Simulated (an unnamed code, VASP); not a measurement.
# ZrS2 in two plane-wave programs

One calculation is typed for both programs; each brings its own data sets and cutoff. How far apart do they land?

Calculated with the unnamed code; plane waves, with VASP 6.6.1 beside it; band structure at PBE and single point at PBE.

## 1. The starting structure

It takes space group P-3m1 (No. 164, trigonal). The conventional cell has a = 3.630 Å, b = 3.630 Å, c = 5.850 Å, α = 90.00°, β = 90.00°, γ = 120.00°. Zr has 6 S at 2.56 Å nearest. S has 3 Zr at 2.56 Å nearest. Farther neighbours and most contacts between anions are not listed.

## 2. VASP: band structure, PBE

The same path points are solved in both programs, so levels can be compared one by one.

Lines of VASP's logs that name or quote its potential files are left out.

File INCAR:

```
SYSTEM = ZrS2
PREC = Accurate
ENCUT = 370
EDIFF = 1E-08
NELM = 100
ISMEAR = 0
SIGMA = 0.01
LREAL = .FALSE.
ALGO = Normal
GGA = PE
NBANDS = 18
LASPH = .TRUE.
LORBIT = 11
LWAVE = .TRUE.
LCHARG = .FALSE.
KPAR = 8
```

File POSCAR:

```
ZrS2
1.0
    3.6299990406      0.0000000000      0.0000000000
   -1.8149995203      3.1436713848      0.0000000000
    0.0000000000      0.0000000000      5.8500000000
Zr S
1 2
Direct
    0.0000000000      0.0000000000      0.0000000000
    0.6666666667      0.3333333333      0.7494213467
    0.3333333333      0.6666666667      0.2505786533
```

File KPOINTS:

```
Automatic mesh
0
Gamma
6 6 4
0 0 0
```

File KPOINTS_OPT:

```
Line mode
12
Line-mode
Reciprocal
  0.00000000   0.00000000   0.00000000 GAMMA
  0.50000000   0.00000000   0.00000000 M

  0.50000000   0.00000000   0.00000000 M
  0.33333333   0.33333333   0.00000000 K

  0.33333333   0.33333333   0.00000000 K
  0.00000000   0.00000000   0.00000000 GAMMA

  0.00000000   0.00000000   0.00000000 GAMMA
  0.00000000   0.00000000   0.50000000 A

  0.00000000   0.00000000   0.50000000 A
  0.50000000   0.00000000   0.50000000 L

  0.50000000   0.00000000   0.50000000 L
  0.33333333   0.33333333   0.50000000 H

  0.33333333   0.33333333   0.50000000 H
  0.00000000   0.00000000   0.50000000 A

  0.50000000   0.00000000   0.50000000 L
  0.50000000   0.00000000   0.00000000 M

  0.33333333   0.33333333   0.00000000 K
  0.33333333   0.33333333   0.50000000 H
```

PAW data sets: Zr_sv_GW and S_GW (PBE family, release 64).

Command:

```sh
> mpirun -np 8 vasp_std
```

Numbers of over 12 decimals in the logs are rounded to 6 here.

The log of the run:

```text
[banner, memory and clock lines left out]
running    8 mpi-ranks, on    1 nodes
 distrk:  each k-point on    1 cores,    8 groups
 distr:  one band on    1 cores,    1 groups

 POSCAR found type information on POSCAR ZrS
 POSCAR found :  2 types and       3 ions
|                                                                             |
|           W    W    AA    RRRRR   N    N  II  N    N   GGGG   !!!           |
|           W    W   A  A   R    R  NN   N  II  NN   N  G    G  !!!           |
|           W    W  A    A  R    R  N N  N  II  N N  N  G       !!!           |
|           W WW W  AAAAAA  RRRRR   N  N N  II  N  N N  G  GGG   !            |
|           WW  WW  A    A  R   R   N   NN  II  N   NN  G    G                |
|           W    W  A    A  R    R  N    N  II  N    N   GGGG   !!!           |
|                                                                             |
|     For optimal performance we recommend to set                             |
|       NCORE = 2 up to number-of-cores-per-socket                            |
|     NCORE specifies how many cores store one orbital (NPAR=cpu/NCORE).      |
|     This setting can greatly improve the performance of VASP for DFT.       |
|     The default, NCORE=1 might be grossly inefficient on modern             |
|     multi-core architectures or massively parallel machines. Do your        |
|     Unfortunately you need to use the default for GW and RPA                |
|     calculations (for HF NCORE is supported but not extensively tested      |
|     yet).                                                                   |
|                                                                             |

 LDA part: xc-table for (Slater+PW92), standard interpolation
 POSCAR, INCAR and KPOINTS ok, starting setup
 FFT: planning ... GRIDC
 FFT: planning ... GRID_SOFT
 FFT: planning ... GRID
 WAVECAR not read
 entering main loop
       N       E                     dE             d eps       ncg     rms          rms(c)
DAV:   1     0.137362268928E+03    0.13736E+03   -0.98323E+03   864   0.950E+02
DAV:   2    -0.152966683458E+02   -0.15266E+03   -0.14975E+03  1354   0.278E+02
DAV:   3    -0.262248426881E+02   -0.10928E+02   -0.10900E+02  1144   0.734E+01
DAV:   4    -0.265589409070E+02   -0.33410E+00   -0.33395E+00  1468   0.147E+01
DAV:   5    -0.265622016371E+02   -0.32607E-02   -0.32605E-02  1202   0.122E+00    0.748E+00
DAV:   6    -0.232131737816E+02    0.33490E+01   -0.10248E+01  1146   0.170E+01    0.280E+00
DAV:   7    -0.231242648717E+02    0.88909E-01   -0.97880E-01  1106   0.603E+00    0.161E+00
DAV:   8    -0.231121547807E+02    0.12110E-01   -0.12817E-01  1272   0.226E+00    0.553E-01
DAV:   9    -0.231143446981E+02   -0.21899E-02   -0.22305E-02  1180   0.972E-01    0.172E-01
DAV:  10    -0.231141215183E+02    0.22318E-03   -0.51691E-03  1330   0.431E-01    0.655E-02
DAV:  11    -0.231140703609E+02    0.51157E-04   -0.88247E-04  1212   0.185E-01    0.201E-02
DAV:  12    -0.231140683218E+02    0.20391E-05   -0.10576E-04  1100   0.645E-02    0.616E-03
DAV:  13    -0.231140706549E+02   -0.23331E-05   -0.11001E-05  1304   0.214E-02    0.384E-03
DAV:  14    -0.231140701013E+02    0.55364E-06   -0.40757E-06  1184   0.116E-02    0.537E-04
DAV:  15    -0.231140701744E+02   -0.73107E-07   -0.28078E-07  1194   0.389E-03    0.184E-04
DAV:  16    -0.231140701896E+02   -0.15248E-07   -0.20515E-08  1080   0.104E-03    0.780E-05
DAV:  17    -0.231140701891E+02    0.47498E-09   -0.21663E-09   594   0.338E-04
   1 F= -.23114070E+02 E0= -.23114070E+02  d E =-.105884-165
 Start KPOINTS_OPT (optional k-point list driver)
k-point batch [1-24\108]
       N       E                     dE             ncg
DAV:   1    -0.137966654287E+04   -0.13702E+05      864
DAV:   2    -0.499090186360E+04   -0.36112E+04     1292
DAV:   3    -0.524582465627E+04   -0.25492E+03     1182
DAV:   4    -0.525425476455E+04   -0.84301E+01     1414
DAV:   5    -0.525433587384E+04   -0.81109E-01     1252
DAV:   6    -0.525433873065E+04   -0.28568E-02     1414
DAV:   7    -0.525433875681E+04   -0.26164E-04     1252
DAV:   8    -0.525433875773E+04   -0.91650E-06     1390
DAV:   9    -0.525433875774E+04   -0.79126E-08     1108
[...]
k-point batch [97-108\108]
       N       E                     dE             ncg
DAV:   1     0.795668322623E+04   -0.10121E+05      432
DAV:   2     0.623000765550E+04   -0.17267E+04      630
DAV:   3     0.611172899945E+04   -0.11828E+03      600
DAV:   4     0.610759798979E+04   -0.41310E+01      662
DAV:   5     0.610755248857E+04   -0.45501E-01      612
DAV:   6     0.610755090128E+04   -0.15873E-02      688
DAV:   7     0.610755088944E+04   -0.11835E-04      600
DAV:   8     0.610755088907E+04   -0.37151E-06      688
DAV:   9     0.610755088907E+04   -0.30113E-08      506
 writing wavefunctions
```

OUTCAR, selected parts (step 2):

```text
ion  position               nearest neighbor table
   1  0.000  0.000  0.000-
   2  0.667  0.333  0.749-
   3  0.333  0.667  0.251-

  LATTYP: Found a hexagonal cell.
 ALAT       =     3.6299990406
 C/A-ratio  =     1.6115706739

 Subroutine GETGRP returns: Found 12 space group operations
 (whereof 12 operations were pure point group operations)

The static configuration has the point symmetry D_3d.

 Found     24 irreducible k-points:

   k-points           NKPTS =     24   k-points in BZ     NKDIM =     24   number of bands    NBANDS=     18

   dimension x,y,z NGX =    24 NGY =   24 NGZ =   40
   dimension x,y,z NGXF=    48 NGYF=   48 NGZF=   80

   ENCUT  =  370.0 eV  27.19 Ry    5.21 a.u.   5.69  5.69  9.18*2*pi/ulx,y,z

   NELECT =      24.0000    total number of electrons

 k-points in reciprocal lattice and weights: Automatic mesh
   0.00000000  0.00000000  0.00000000       0.007
   0.16666667  0.00000000  0.00000000       0.042
   0.33333333  0.00000000  0.00000000       0.042
   0.50000000  0.00000000  0.00000000       0.021
   0.16666667  0.16666667  0.00000000       0.042
   0.33333333  0.16666667  0.00000000       0.083
   0.33333333  0.33333333  0.00000000       0.014
   0.00000000  0.00000000  0.25000000       0.014
   0.16666667  0.00000000  0.25000000       0.042
[...]
0.33333333  0.16666667  0.50000000       0.083
   0.33333333  0.33333333  0.50000000       0.014

 average (electrostatic) potential at core
       1-102.9272       2 -88.9648       3 -88.9648

 E-fermi :   5.0747

 k-point     1 :       0.0000    0.0000    0.0000
  band No.  band energies     occupation
    ...
      8       2.0768      2.00000
      9       2.0768      2.00000
     10       4.7790      2.00000
     11       4.7790      2.00000
     12       4.8818      2.00000
     13       6.4255      0.00000
     14       6.4255      0.00000
     15       7.0970      0.00000
     16       9.6952      0.00000
     17       9.6952      0.00000
    ...

 k-point     2 :       0.1667    0.0000    0.0000
  band No.  band energies     occupation
    ...
      8       1.8375      2.00000
      9       2.2323      2.00000
     10       3.2863      2.00000
     11       4.1610      2.00000
     12       4.7641      2.00000
     13       6.4181      0.00000
     14       7.1434      0.00000
     15       7.4375      0.00000
     16       9.4498      0.00000
     17       9.7181      0.00000
    ...

 k-point     3 :       0.3333    0.0000    0.0000
  band No.  band energies     occupation
    ...
      8       1.6590      2.00000
      9       2.0202      2.00000
     10       2.3958      2.00000
     11       3.6615      2.00000
     12       3.7404      2.00000
     13       6.0398      0.00000
     14       7.8796      0.00000
     15       8.1970      0.00000
     16      10.2305      0.00000
     17      10.3319      0.00000
    ...

  Total        1.2152355      1.2152355      0.7966077      0.0000000      0.0000000      0.0000000
  in kB       29.1656392     29.1656392     19.1185774      0.0000000      0.0000000      0.0000000
  external PRESSURE =      25.8166186 kB  Pullay stress =       0.0000000 kB

  energy-cutoff  :      370.00
  volume of cell :       66.76
      direct lattice vectors                 reciprocal lattice vectors
     3.629999041  0.000000000  0.000000000     0.275482166  0.159049703  0.000000000
    -1.814999520  3.143671385  0.000000000     0.000000000  0.318099406  0.000000000
     0.000000000  0.000000000  5.850000000     0.000000000  0.000000000  0.170940171

 POSITION                                       TOTAL-FORCE (eV/Angst)
 -----------------------------------------------------------------------------------
      0.00000      0.00000      0.00000         0.000000      0.000000      0.000000
      1.81500      1.04789      4.38411        -0.000000      0.000000      0.006840
     -0.00000      2.09578      1.46589         0.000000     -0.000000     -0.006840
 -----------------------------------------------------------------------------------
    total drift:                                0.000000     -0.000000     -0.000000

  FREE ENERGIE OF THE ION-ELECTRON SYSTEM (eV)
  ---------------------------------------------------
  free  energy   TOTEN  =       -23.1140701891 eV

  energy  without entropy=      -23.1140701891  energy(sigma->0) =      -23.11407019

 total charge
# of ion       s       p       d       f       tot
--------------------------------------------------
    1        2.415   5.779   0.991   0.018   9.204
    2        1.333   2.379   0.029   0.000   3.742
    3        1.333   2.379   0.029   0.000   3.742
--------------------------------------------------
tot          5.080  10.538   1.050   0.018  16.687

[... 3 further parts left out ...]
```

The run ends at a pressure of 2.58 GPa, with forces up to 0.0068 eV/Å.

## 3. The unnamed code: band structure, PBE

The unnamed code runs on its default PAW (the set named soft_2) files.

The same cell, functional, mesh and smearing now go to the unnamed code, which takes its cutoff from its data sets.

File input.yaml:

```yaml
crystal:
  lattice:
    - [3.6299990406, 0.0, 0.0]
    - [-1.8149995203, 3.1436713848, 0.0]
    - [0.0, 0.0, 5.85]
  atoms:
    - { symbol: Zr, position: [0.0, 0.0, 0.0] }
    - { symbol: S, position: [0.6666666667, 0.3333333333, 0.7494213467] }
    - { symbol: S, position: [0.3333333333, 0.6666666667, 0.2505786533] }
hamiltonian:
  xc: pbe
  pseudopotentials: { kind: paw }
kpoints:
  mp_grid: { grid: [6, 6, 4] }
  band_path:
    path:
      - [0.0, 0.0, 0.0]
      - [0.13636, 0.0, 0.0]
      - [0.31818, 0.0, 0.0]
      - [0.5, 0.0, 0.0]
      - [0.4697, 0.06061, 0.0]
      - [0.40909, 0.18182, 0.0]
      - [0.34848, 0.30303, 0.0]
      - [0.30303, 0.30303, 0.0]
      - [0.18182, 0.18182, 0.0]
      - [0.06061, 0.06061, 0.0]
      - [0.0303, 0.0303, 0.0]
      - [0.0, 0.0, 0.0]
      - [0.0, 0.0, 0.18182]
      - [0.0, 0.0, 0.36364]
      - [0.0, 0.0, 0.5]
      - [0.13636, 0.0, 0.5]
      - [0.31818, 0.0, 0.5]
      - [0.5, 0.0, 0.5]
      - [0.4697, 0.06061, 0.5]
      - [0.40909, 0.18182, 0.5]
      - [0.34848, 0.30303, 0.5]
      - [0.30303, 0.30303, 0.5]
      - [0.18182, 0.18182, 0.5]
      - [0.06061, 0.06061, 0.5]
      - [0.5, 0.0, 0.5]
      - [0.5, 0.0, 0.31818]
      - [0.5, 0.0, 0.13636]
      - [0.5, 0.0, 0.0]
      - [0.33333, 0.33333, 0.13636]
      - [0.33333, 0.33333, 0.31818]
      - [0.33333, 0.33333, 0.5]
    npoints: 1
scf:
  occupations: { method: gaussian, width: 0.01 }
  n_extra_bands: 7
output:
  forces: true
  stress: true
  eigenvalues: true
```

Command:

```sh
> dft run input.yaml --threads 2 --pin off --max-ram 4608MiB --backend cpu --events-out ev --progress --plain --runs-dir out
```

The log of the run:

```text
scf.n_extra_bands = 7 over 12 filled bands (N_el = 24.0): the run solves 19 bands
Engine: dft, aarch64-unknown-linux-gnu
Pseudopotentials: kind: paw
Pseudopotential: Zr, paw, valence charge 12, recommended cutoff 420 eV (normal), Zr.paw
Pseudopotential: S, paw, valence charge 6, recommended cutoff 420 eV (normal), S.paw
Functional definition: PBE
  parameter kappa = 0.804
  parameter beta = 0.066725
  exchange = pbe_x(kappa = kappa, mu = beta*pi^2/3)
  correlation = pbe_c(beta = beta)
Crystal: 3 atoms, lattice volume = 66.757 Å³
Basis set: ecut = 420 eV, 1303 PW (Γ), exchange–correlation on 50×50×80 points (8 copies of the dense FFT grid, shifted against one another)
Bands: 19, of which v1, the nominal top of the filled ones, is band 12 counted from 1 (11 counted from 0)
Symmetry: 12 space group operations
Space group: P-3m1 (ITA 164), of the structure as read, at distance tolerance 4.1e-5 Å
k-points: 24 of 144
Non-local potential: Zr, projectors of the file, l = 0: 3, l = 1: 2, l = 2: 2, l = 3: 2
Non-local potential: S, projectors of the file, l = 0: 2, l = 1: 2, l = 2: 2
PAW form: soft (Blöchl's): semilocal exchange-correlation on the pseudo side does not see the compensation charge
PAW one-centre angular grid: Zr, 590 points (default); XC on 64 Gauss nodes
PAW one-centre angular grid: S, 110 points (default); XC on 64 Gauss nodes
Initial density: superposition of atomic densities (neutral atoms: chi_scale 0, normalization atom), corrected by the library's trained network
Initial wavefunctions: pseudopotential atomic-orbital guess
Functional: x = pbe(κ = 0.804, μ = 0.219515), c = pbe(β = 0.066725)
SCF iter   1: F=—  HF=-5992.588787 eV  |F-HF|=—  |Δ(HF+E_count)|=         —  Δρ=1.27e-3  dr2=1.37e-3  ethr=1.77e-3  ⟨swp⟩=6.2  Hψ=2540  notcnv=0
preconditioner: auto → Resta (q_TF=auto, 2.301 Å⁻¹)  ε∞=4.6  [insulator: Δε(μ)=0.779 eV  Ē_g=9.527 eV  σ=0.010 eV  W_gap=1.00  n_scr=22 (ndim 8)  ℏωp=18.2 eV  f_vac=0.013  D(μ)=0.00/eV (n_scr^D=0)  ε∞_Penn≈4.6]
SCF iter   2: F=—  HF=-5992.587860 eV  |F-HF|=—  |Δ(HF+E_count)|=   9.27e-4  Δρ=6.68e-4  dr2=3.39e-4  ethr=5.69e-6  ⟨swp⟩=2.3  Hψ=1034  notcnv=0  defer=44
SCF iter   3: F=—  HF=-5992.588046 eV  |F-HF|=—  |Δ(HF+E_count)|=   1.87e-4  Δρ=1.58e-4  dr2=3.24e-5  ethr=1.41e-6  ⟨swp⟩=2.0  Hψ=685  notcnv=0  defer=44
SCF iter   4: F=—  HF=-5992.588137 eV  |F-HF|=—  |Δ(HF+E_count)|=   9.05e-5  Δρ=1.04e-4  dr2=2.00e-5  ethr=1.35e-7  ⟨swp⟩=2.0  Hψ=557  notcnv=0  defer=44
SCF iter   5: F=—  HF=-5992.588136 eV  |F-HF|=—  |Δ(HF+E_count)|=   1.09e-6  Δρ=6.79e-5  dr2=8.44e-6  ethr=8.33e-8  ⟨swp⟩=1.0  Hψ=412  notcnv=0  defer=44
SCF iter   6: F=—  HF=-5992.588135 eV  |F-HF|=—  |Δ(HF+E_count)|=   9.60e-7  Δρ=3.17e-5  dr2=1.80e-6  ethr=3.52e-8  ⟨swp⟩=1.0  Hψ=412  notcnv=0  defer=44
SCF iter   7: F=-5992.588135 eV  HF=-5992.588135 eV  |F-HF|=3.55e-9  |Δ(HF+E_count)|=   2.87e-7  Δρ=2.44e-6  dr2=8.95e-9  ethr=4.17e-10  ⟨swp⟩=8.0  Hψ=2229  notcnv=0
SCF 1 converged in 7 iterations: F = -5992.588135 eV  dr2 = 8.95e-9
  greatest PAW one-centre occupation: 0.995 electrons in one spin orbital (limit 2), on the Zr atom at site 0 (counted from 0), in its partial waves of l = 0
NSCF: frozen V_eff on 31 k-points
SCF converged after 7 iterations
Free energy (F): -5992.588135 eV
Harris-Foulkes:  -5992.588135 eV  (|F-HF|=3.55e-9)
Internal energy: -5992.588135 eV  (E = F + TS)
E sigma→0 (E₀):  -5992.588135 eV
Fermi energy:    7.770804 eV
--- Per-component energies (eV) ---
  E_band       = -158.849505
  E_kinetic    = 547.558201
  E_local      = -1272.879646  (includes V_loc(G=0)·N_el)
  E_nonlocal   = 134.660196
  E_hartree    = 444.241992
  E_xc         = -357.204868
  E_vxc        = -367.425516  (∫ρ·V_xc dr)
  E_paw        = -4153.871417  (= ΣΔE_a)
  E_vpaw       = -89.243888  (= ΣTr[D̂ρ^β])
  E_aug_tail   = 0.000027  (compensation charges beyond the density's cutoff)
  E_ewald      = -1335.092618
  E_smearing   = -0.000000  (= −TS)
  E_closure    = -0.000000  (closes the sum)
  Σ components = -5992.588135   (vs F -5992.588135, Δ=0.00e0)
--- Forces (eV/Å), atoms counted from 1 ---
  atom   1  Zr     0.00000000    -0.00000000     0.00000000
  atom   2  S      0.00000000     0.00000000     0.01332534
  atom   3  S     -0.00000000    -0.00000000    -0.01332534
  max |Σ_I F_I| component: 9.25e-18 eV/Å
--- Stress (GPa, compression-positive) ---
        2.957852       0.000000       0.000000
        0.000000       2.957852      -0.000000
        0.000000      -0.000000       1.961947
  P = ⅓ Tr σ = 2.6259 GPa (26.259 kbar)
--- Band table (eV; the first three rows and the last of 24) ---
  k-point 0: bands = [... 8 lower, 4.5780, 7.2814, 7.2814, 7.3839, 8.9255, 8.9255, 9.5966, 12.1958, ... 3 higher]
  k-point 1: bands = [... 8 lower, 4.6006, 6.4720, 7.2003, 7.2003, 8.9058, 8.9058, 9.8883, 12.4031, ... 3 higher]
  k-point 2: bands = [... 8 lower, 4.6242, 5.4340, 7.1215, 7.1215, 8.8856, 8.8856, 10.0275, 12.6264, ... 3 higher]
  k-point 23: bands = [... 8 lower, 4.2613, 5.2480, 5.4860, 5.4860, 9.7490, 10.1878, 10.1878, 13.0341, ... 3 higher]
```

The job ended after 1.8 s (2 threads of Arm Neoverse V1, shared host; peak memory 0.32 GiB; 3.4 s of CPU time).

## 4. Differences

Known differences besides the PAW data sets themselves: the cutoff is 420 eV in the unnamed code and 370 eV in VASP. Total energies have different zeros and are not compared.

Both answers:

| quantity | unnamed code | VASP | difference |
| --- | --- | --- | --- |
| gap over the path points (eV) | 0.767 | 0.768 | -0.002 |

Levels at points of the path, from each program's valence-band top (eV; 4 filled, then empty):

| k (reciprocal lattice) | unnamed code | VASP |
| --- | --- | --- |
| 0.000 0.000 0.000 | -2.81 -0.11 -0.11 -0.01 1.53 1.53 2.21 | -2.81 -0.11 -0.11 -0.01 1.54 1.54 2.21 |
| 0.136 0.000 0.000 | -2.70 -1.22 -0.58 -0.05 1.58 2.08 2.44 | -2.70 -1.22 -0.58 -0.05 1.58 2.08 2.44 |
| 0.318 0.000 0.000 | -2.90 -2.50 -1.21 -1.03 1.18 2.94 3.24 | -2.90 -2.50 -1.21 -1.03 1.18 2.94 3.24 |
| 0.500 0.000 0.000 | -2.61 -2.53 -1.97 -1.27 0.98 3.33 3.67 | -2.61 -2.53 -1.97 -1.27 0.98 3.33 3.68 |
| 0.470 0.061 0.000 | -2.59 -2.38 -1.91 -1.46 1.14 3.30 3.63 | -2.59 -2.38 -1.91 -1.46 1.14 3.31 3.63 |
| 0.409 0.182 0.000 | -2.50 -2.33 -2.23 -1.60 1.86 3.21 3.32 | -2.50 -2.33 -2.23 -1.60 1.86 3.21 3.33 |
| 0.348 0.303 0.000 | -3.35 -2.19 -2.18 -1.50 2.24 3.16 3.20 | -3.35 -2.19 -2.18 -1.50 2.25 3.16 3.20 |
| 0.303 0.303 0.000 | -3.24 -2.22 -2.20 -1.49 2.23 3.10 3.24 | -3.24 -2.22 -2.20 -1.49 2.23 3.10 3.25 |
| 0.182 0.182 0.000 | -3.19 -2.35 -1.90 -0.76 1.81 2.47 3.44 | -3.19 -2.35 -1.90 -0.76 1.81 2.47 3.45 |
| 0.061 0.061 0.000 | -2.75 -0.82 -0.47 -0.01 1.74 1.77 2.35 | -2.75 -0.82 -0.47 -0.01 1.74 1.77 2.35 |

At this near-relaxed geometry the largest component of a force difference is 6 meV/Å. Among the levels compared (up to four filled and three empty ones at each point), filled levels agree within 1 meV and empty ones within 4 meV.

## 5. What moves the difference

An all-electron run, which needs no data sets, serves as referee.

| run | difference in gap over the path points (eV) |
| --- | --- |
| as above | -0.0018 |
| unnamed code's all-electron LAPW method | -8.0e-4 |

The further unnamed-code run took 12 s on 2 threads of Arm Neoverse V1, shared host.

(Part 1 of 2 ends here.)

[Lines on the potential files, build, host, timing and source positions are cut from VASP's logs without a mark.]

[Logs are printed without paths, hosts, clocks, repeated set-up lines and the standing remarks that a program may print on its own settings, such as how far it seeks lower states.]

[Hosts, paths, dates, database ids (printed as entryN), source tags and the programs' standing remarks are cut or masked in the printed files.]
